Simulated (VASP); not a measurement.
# RbBi2 (Fd-3m) in VASP: relaxation of cell and atoms with BLYP+D3(BJ)

Aim: the relaxation of cell and atoms of RbBi2 with BLYP+D3(BJ).

Everything below comes from runs of VASP 6.6.1. Logs are shortened: lines on timing, memory, paths and dates and some standing lists are left out, and cuts for length are marked.

## (1) The cell of the first run

The structure is cubic, space group Fd-3m (No. 227). Conventional cell: a = 9.603 Å, b = 9.603 Å, c = 9.603 Å, α = 90.00°, β = 90.00°, γ = 90.00°. Rb (site symmetry -43m) has 12 Bi at 3.98 Å and 4 Rb at 4.16 Å within 5.2 Å. Bi (site symmetry -3m) has 6 Bi at 3.40 Å and 6 Rb at 3.98 Å within 4.5 Å.

## (2) Relaxation of cell and atoms, BLYP+D3(BJ)

File INCAR:

```
  PREC = Accurate
  ENCUT = 600
  EDIFF = 1E-6
  ISMEAR = -1
  SIGMA = 0.15
  LREAL = False
  LASPH = True
  NELM = 80
  ALGO = Normal
  ISIF = 3
  LWAVE = False
  LCHARG = False
  GGA = B5
  ALDAX = 1.0
  AGGAX = 1.0
  AGGAC = 1.0
  ALDAC = 0.0
  IVDW = 12
  VDW_S6 = 1.0
  VDW_S8 = 2.6996
  VDW_A1 = 0.4298
  VDW_A2 = 4.2359
  IBRION = 2
  NSW = 80
  EDIFFG = -0.03
```

File KPOINTS:

```
Automatic mesh
0
Gamma
  6 6 6
```

File POSCAR:

```
RbBi2
1.0
    0.0000000000      4.8013940000      4.8013940000
    4.8013940000      0.0000000000      4.8013940000
    4.8013940000      4.8013940000      0.0000000000
Rb Bi
2 4
Direct
    0.5000000000      0.5000000000      0.5000000000
    0.7500000000      0.7500000000      0.7500000000
    0.6250000000      0.1250000000      0.1250000000
    0.1250000000      0.1250000000      0.1250000000
    0.1250000000      0.1250000000      0.6250000000
    0.1250000000      0.6250000000      0.1250000000
```

Potentials or basis: VASP PAW PBE potentials, release 64 (Rb_sv, Bi_d).

The run is started by

```sh
> cat potpaw_PBE.64/Rb_sv/POTCAR potpaw_PBE.64/Bi_d/POTCAR > POTCAR
> mpirun -np 1 vasp_std > vasp.out
```

OUTCAR:

```text
PREC = Accurate
   ENCUT = 600
   EDIFF = 1E-6
   ISMEAR = -1
   LREAL = False
   LASPH = True
   NELM = 80
   ISIF = 3
   GGA = B5
   IVDW = 12
   IBRION = 2
   NSW = 80
   EDIFFG = -0.03
 IVDW          = 12

 ion  position               nearest neighbor table
   1  0.500  0.500  0.500-   4 3.98   3 3.98   5 3.98   6 3.98   4 3.98   5 3.98   3 3.98   4 3.98
                             6 3.98   5 3.98   6 3.98   3 3.98   2 4.16   2 4.16   2 4.16   2 4.16
   2  0.750  0.750  0.750-   3 3.98   5 3.98   6 3.98   4 3.98   3 3.98   6 3.98   3 3.98   4 3.98
                             5 3.98   4 3.98   5 3.98   6 3.98   1 4.16   1 4.16   1 4.16   1 4.16
   3  0.625  0.125  0.125-   4 3.40   5 3.40   6 3.40   4 3.40   5 3.40   6 3.40   1 3.98   2 3.98
                             2 3.98   1 3.98   2 3.98   1 3.98
   4  0.125  0.125  0.125-   3 3.40   5 3.40   6 3.40   5 3.40   6 3.40   3 3.40   1 3.98   2 3.98
                             1 3.98   2 3.98   1 3.98   2 3.98
   5  0.125  0.125  0.625-   4 3.40   3 3.40   4 3.40   6 3.40   6 3.40   3 3.40   1 3.98   2 3.98
                             1 3.98   2 3.98   1 3.98   2 3.98
   6  0.125  0.625  0.125-   4 3.40   5 3.40   3 3.40   4 3.40   5 3.40   3 3.40   1 3.98   2 3.98
                             1 3.98   2 3.98   1 3.98   2 3.98

  LATTYP: Found a face centered cubic cell.
 ALAT       =     9.6027880000

  Lattice vectors:

 A1 = (   0.0000000000,   4.8013940000,   4.8013940000)
 A2 = (   4.8013940000,   0.0000000000,   4.8013940000)
 A3 = (   4.8013940000,   4.8013940000,   0.0000000000)

Analysis of symmetry for initial positions (statically):
=====================================================================
 Subroutine PRICEL returns:
 Original cell was already a primitive cell.

 Routine SETGRP: Setting up the symmetry group for a
 face centered cubic supercell.

 Subroutine GETGRP returns: Found 48 space group operations
 (whereof 24 operations were pure point group operations)
 out of a pool of 48 trial point group operations.

The static configuration has the point symmetry T_d .
 The point group associated with its full space group is O_h .

Analysis of symmetry for dynamics (positions and initial velocities):
=====================================================================
 Subroutine PRICEL returns:
 Original cell was already a primitive cell.

 Routine SETGRP: Setting up the symmetry group for a
 face centered cubic supercell.

 Subroutine GETGRP returns: Found 48 space group operations
 (whereof 24 operations were pure point group operations)
 out of a pool of 48 trial point group operations.

The dynamic configuration has the point symmetry T_d .
 The point group associated with its full space group is O_h .

 Subroutine INISYM returns: Found 48 space group operations
 (whereof 24 operations are pure point group operations),
 and found     1 'primitive' translations

----------------------------------------------------------------------------------------

                                     Primitive cell

  volume of cell :     221.3768

  direct lattice vectors                    reciprocal lattice vectors
     0.000000000  4.801394000  4.801394000    -0.104136424  0.104136424  0.104136424
     4.801394000  0.000000000  4.801394000     0.104136424 -0.104136424  0.104136424
     4.801394000  4.801394000  0.000000000     0.104136424  0.104136424 -0.104136424

  length of vectors
     6.790196513  6.790196513  6.790196513     0.180369577  0.180369577  0.180369577

  position of ions in fractional coordinates (direct lattice)
     0.500000000  0.500000000  0.500000000
     0.750000000  0.750000000  0.750000000
     0.625000000  0.125000000  0.125000000
     0.125000000  0.125000000  0.125000000
     0.125000000  0.125000000  0.625000000
     0.125000000  0.625000000  0.125000000

  ion indices of the primitive-cell ions
   primitive index   ion index
[... 83 lines left out ...]
   EFERMI =   0.00;   METHOD = LEGACY
   ISMEAR =    -1;   SIGMA  =   0.15  broadening in eV -4-tet -1-fermi 0-gaus
   EFERMI_NEDOS =   21; number of points for ismear=-14 and -15
   IALGO  =     38    algorithm
   IMIX   =      4    mixing-type and parameters
     AMIX     =   0.40;   BMIX     =  1.00
     AMIX_MAG =   1.60;   BMIX_MAG =  1.00
  volume/ion in A,a.u.               =      36.90       248.99
  Fermi-wavevector in a.u.,A,eV,Ry     =   1.156278  2.185049 18.190709  1.336979
  Thomas-Fermi vector in A             =   2.292900
   LORBIT       =      0    0 simple, 1 ext, 2 COOP (PROOUT), +10 PAW based schemes
   GGA     = B5    functional components
   LHFCALC =     F    Hartree Fock is set to
   AEXX    =    0.0000 exact exchange contribution
   IVDW    =    12    specifies the selected vdW correction
   LEPSILON=     F    determine dielectric tensor
   LRPA    =     F    only Hartree local field effects (RPA)
 conjugate gradient relaxation of ions
 non-spin polarized calculation
  energy-cutoff  :      600.00
  volume of cell :      221.38
 maximum number of plane-waves:      7443
   NGX = 27   NGY = 27   NGZ = 27

--------------------------------------- Ionic step        1  -------------------------------------------

 number of electron      77.9999989 magnetization

 Free energy of the ion-electron system (eV)
  ---------------------------------------------------
  ext. energy  EPLUGINS =         0.00000000
  ---------------------------------------------------
  free energy    TOTEN  =       -16.04006648 eV

  energy without entropy =      -15.95561091  energy(sigma->0) =      -15.99783869

------------------------ aborting loop because EDIFF is reached ----------------------------------------

 Edisp (eV)   -5.18052

 E8    (eV) :    -4.0852

  FORCE on cell =-STRESS in cart. coord.  units (eV):
  Direction    XX          YY          ZZ          XY          YZ          ZX
  --------------------------------------------------------------------------------------
  -------------------------------------------------------------------------------------
  Total      -0.74825    -0.74825    -0.74825     0.00000     0.00000     0.00000
  in kB      -5.41534    -5.41534    -5.41534     0.00000     0.00000     0.00000
  external pressure =       -5.42 kB  Pullay stress =        0.00 kB

 VOLUME and BASIS-vectors are now :
 -----------------------------------------------------------------------------
  energy-cutoff  :      600.00
  volume of cell :      221.38
      direct lattice vectors                 reciprocal lattice vectors
     0.000000000  4.801394000  4.801394000    -0.104136424  0.104136424  0.104136424
     4.801394000  0.000000000  4.801394000     0.104136424 -0.104136424  0.104136424
     4.801394000  4.801394000  0.000000000     0.104136424  0.104136424 -0.104136424

 POSITION                                       TOTAL-FORCE (eV/Angst)
 -----------------------------------------------------------------------------------
      4.80139      4.80139      4.80139        -0.000000     -0.000000     -0.000000
      7.20209      7.20209      7.20209         0.000000      0.000000      0.000000
      1.20035      3.60105      3.60105         0.000000      0.000000      0.000000
      1.20035      1.20035      1.20035         0.000000      0.000000      0.000000
      3.60105      3.60105      1.20035         0.000000      0.000000      0.000000
      3.60105      1.20035      3.60105         0.000000      0.000000      0.000000
 -----------------------------------------------------------------------------------
    total drift:                                0.000000      0.000000      0.000000

  FREE ENERGIE OF THE ION-ELECTRON SYSTEM (eV)
  ---------------------------------------------------
  free  energy   TOTEN  =       -21.2205830357 eV

  energy  without entropy=      -21.1361274656  energy(sigma->0) =      -21.17835525

--------------------------------------- Ionic step        2  -------------------------------------------

 number of electron      77.9999982 magnetization

 Free energy of the ion-electron system (eV)
  ---------------------------------------------------
  ext. energy  EPLUGINS =         0.00000000
  ---------------------------------------------------
  free energy    TOTEN  =       -15.95508895 eV

  energy without entropy =      -15.87567386  energy(sigma->0) =      -15.91538140

 E-fermi :   5.3190     XC(G=0):  -8.4508

 val. band max:        5.0155132061   @ k =   0.5000   0.0000   0.0000
 cond. band min:       5.6378351923   @ k =  -0.3333   0.3333   0.0000
 fundamental gap:      0.6223219862
 Fermi energy:         5.3190418350

 k-point     1 :       0.0000    0.0000    0.0000
  band No.  band energies     occupation
      1     -22.5366      2.00000
      2     -22.4991      2.00000
      3     -17.4300      2.00000
      4     -17.3549      2.00000
      5     -17.3549      2.00000
      6     -17.3549      2.00000
[... 773 lines left out ...]
     45       9.0354      0.00000
     46       9.0354      0.00000

------------------------ aborting loop because EDIFF is reached ----------------------------------------

 Edisp (eV)   -5.27227

 E8    (eV) :    -4.1567

  FORCE on cell =-STRESS in cart. coord.  units (eV):
  Direction    XX          YY          ZZ          XY          YZ          ZX
  --------------------------------------------------------------------------------------
  -------------------------------------------------------------------------------------
  Total      -0.00139    -0.00139    -0.00139    -0.00000     0.00000     0.00000
  in kB      -0.01023    -0.01023    -0.01023    -0.00000     0.00000     0.00000
  external pressure =       -0.01 kB  Pullay stress =        0.00 kB

 VOLUME and BASIS-vectors are now :
 -----------------------------------------------------------------------------
  energy-cutoff  :      600.00
  volume of cell :      217.41
      direct lattice vectors                 reciprocal lattice vectors
     0.000000000  4.772507533  4.772507533    -0.104766728  0.104766728  0.104766728
     4.772507533 -0.000000000  4.772507533     0.104766728 -0.104766728  0.104766728
     4.772507533  4.772507533 -0.000000000     0.104766728  0.104766728 -0.104766728

 POSITION                                       TOTAL-FORCE (eV/Angst)
 -----------------------------------------------------------------------------------
      4.77251      4.77251      4.77251         0.000000      0.000000      0.000000
      7.15876      7.15876      7.15876        -0.000000     -0.000000     -0.000000
      1.19313      3.57938      3.57938        -0.000000     -0.000000     -0.000000
      1.19313      1.19313      1.19313        -0.000000     -0.000000     -0.000000
      3.57938      3.57938      1.19313        -0.000000     -0.000000     -0.000000
      3.57938      1.19313      3.57938        -0.000000     -0.000000     -0.000000
 -----------------------------------------------------------------------------------
    total drift:                                0.000000      0.000000      0.000000

  FREE ENERGIE OF THE ION-ELECTRON SYSTEM (eV)
  ---------------------------------------------------
  free  energy   TOTEN  =       -21.2273590619 eV

  energy  without entropy=      -21.1479439781  energy(sigma->0) =      -21.18765152

 reached required accuracy - stopping structural energy minimisation
```

Run time: 4.9 min. Hardware: 1 thread of Intel Xeon 6975P-C (Granite Rapids), shared host; peak memory 0.51 GiB.

Results:

```yaml
Free_energy: -21.2274 eV
Relaxed_volume: 36.23 Å³/atom
Relaxed_cell: a = 6.749 Å, b = 6.749 Å, c = 6.749 Å, α = 60.00°, β = 60.00°, γ = 60.00°
Space_group_after_relaxing_to_0.1_Å: Fd-3m (No. 227)
Energy_gained_by_relaxing: 1.1 meV/atom
Ionic_steps: 2
Pressure_after_relaxing: 0.0 GPa
Band_gap_on_the_k_mesh: zero (bands 39 and 40 overlap by 2.34 eV)
Dispersion_energy_per_atom: -0.879 eV
```

Step by step:
```tsv
step	energy change (eV)	largest force (eV/Å)	pressure (GPa)	volume (Å³)
1	0.0000	0.0000	-0.54	221.38
2	-0.0068	0.0000	0.00	217.41
```

Final structure:
```
CELL_PARAMETERS angstrom
0.00000 4.77251 4.77251
4.77251 0.00000 4.77251
4.77251 4.77251 0.00000
ATOMIC_POSITIONS crystal
Rb 0.50000 0.50000 0.50000
Rb 0.75000 0.75000 0.75000
Bi 0.62500 0.12500 0.12500
Bi 0.12500 0.12500 0.12500
Bi 0.12500 0.12500 0.62500
Bi 0.12500 0.62500 0.12500
```

Caveat: the PAW data sets were made with another functional, which shifts forces and pressure a little; spin-orbit coupling is left out, which moves the levels of the heavy elements.

The gap in the log of VASP goes by the Fermi energy; the results here count the filled bands.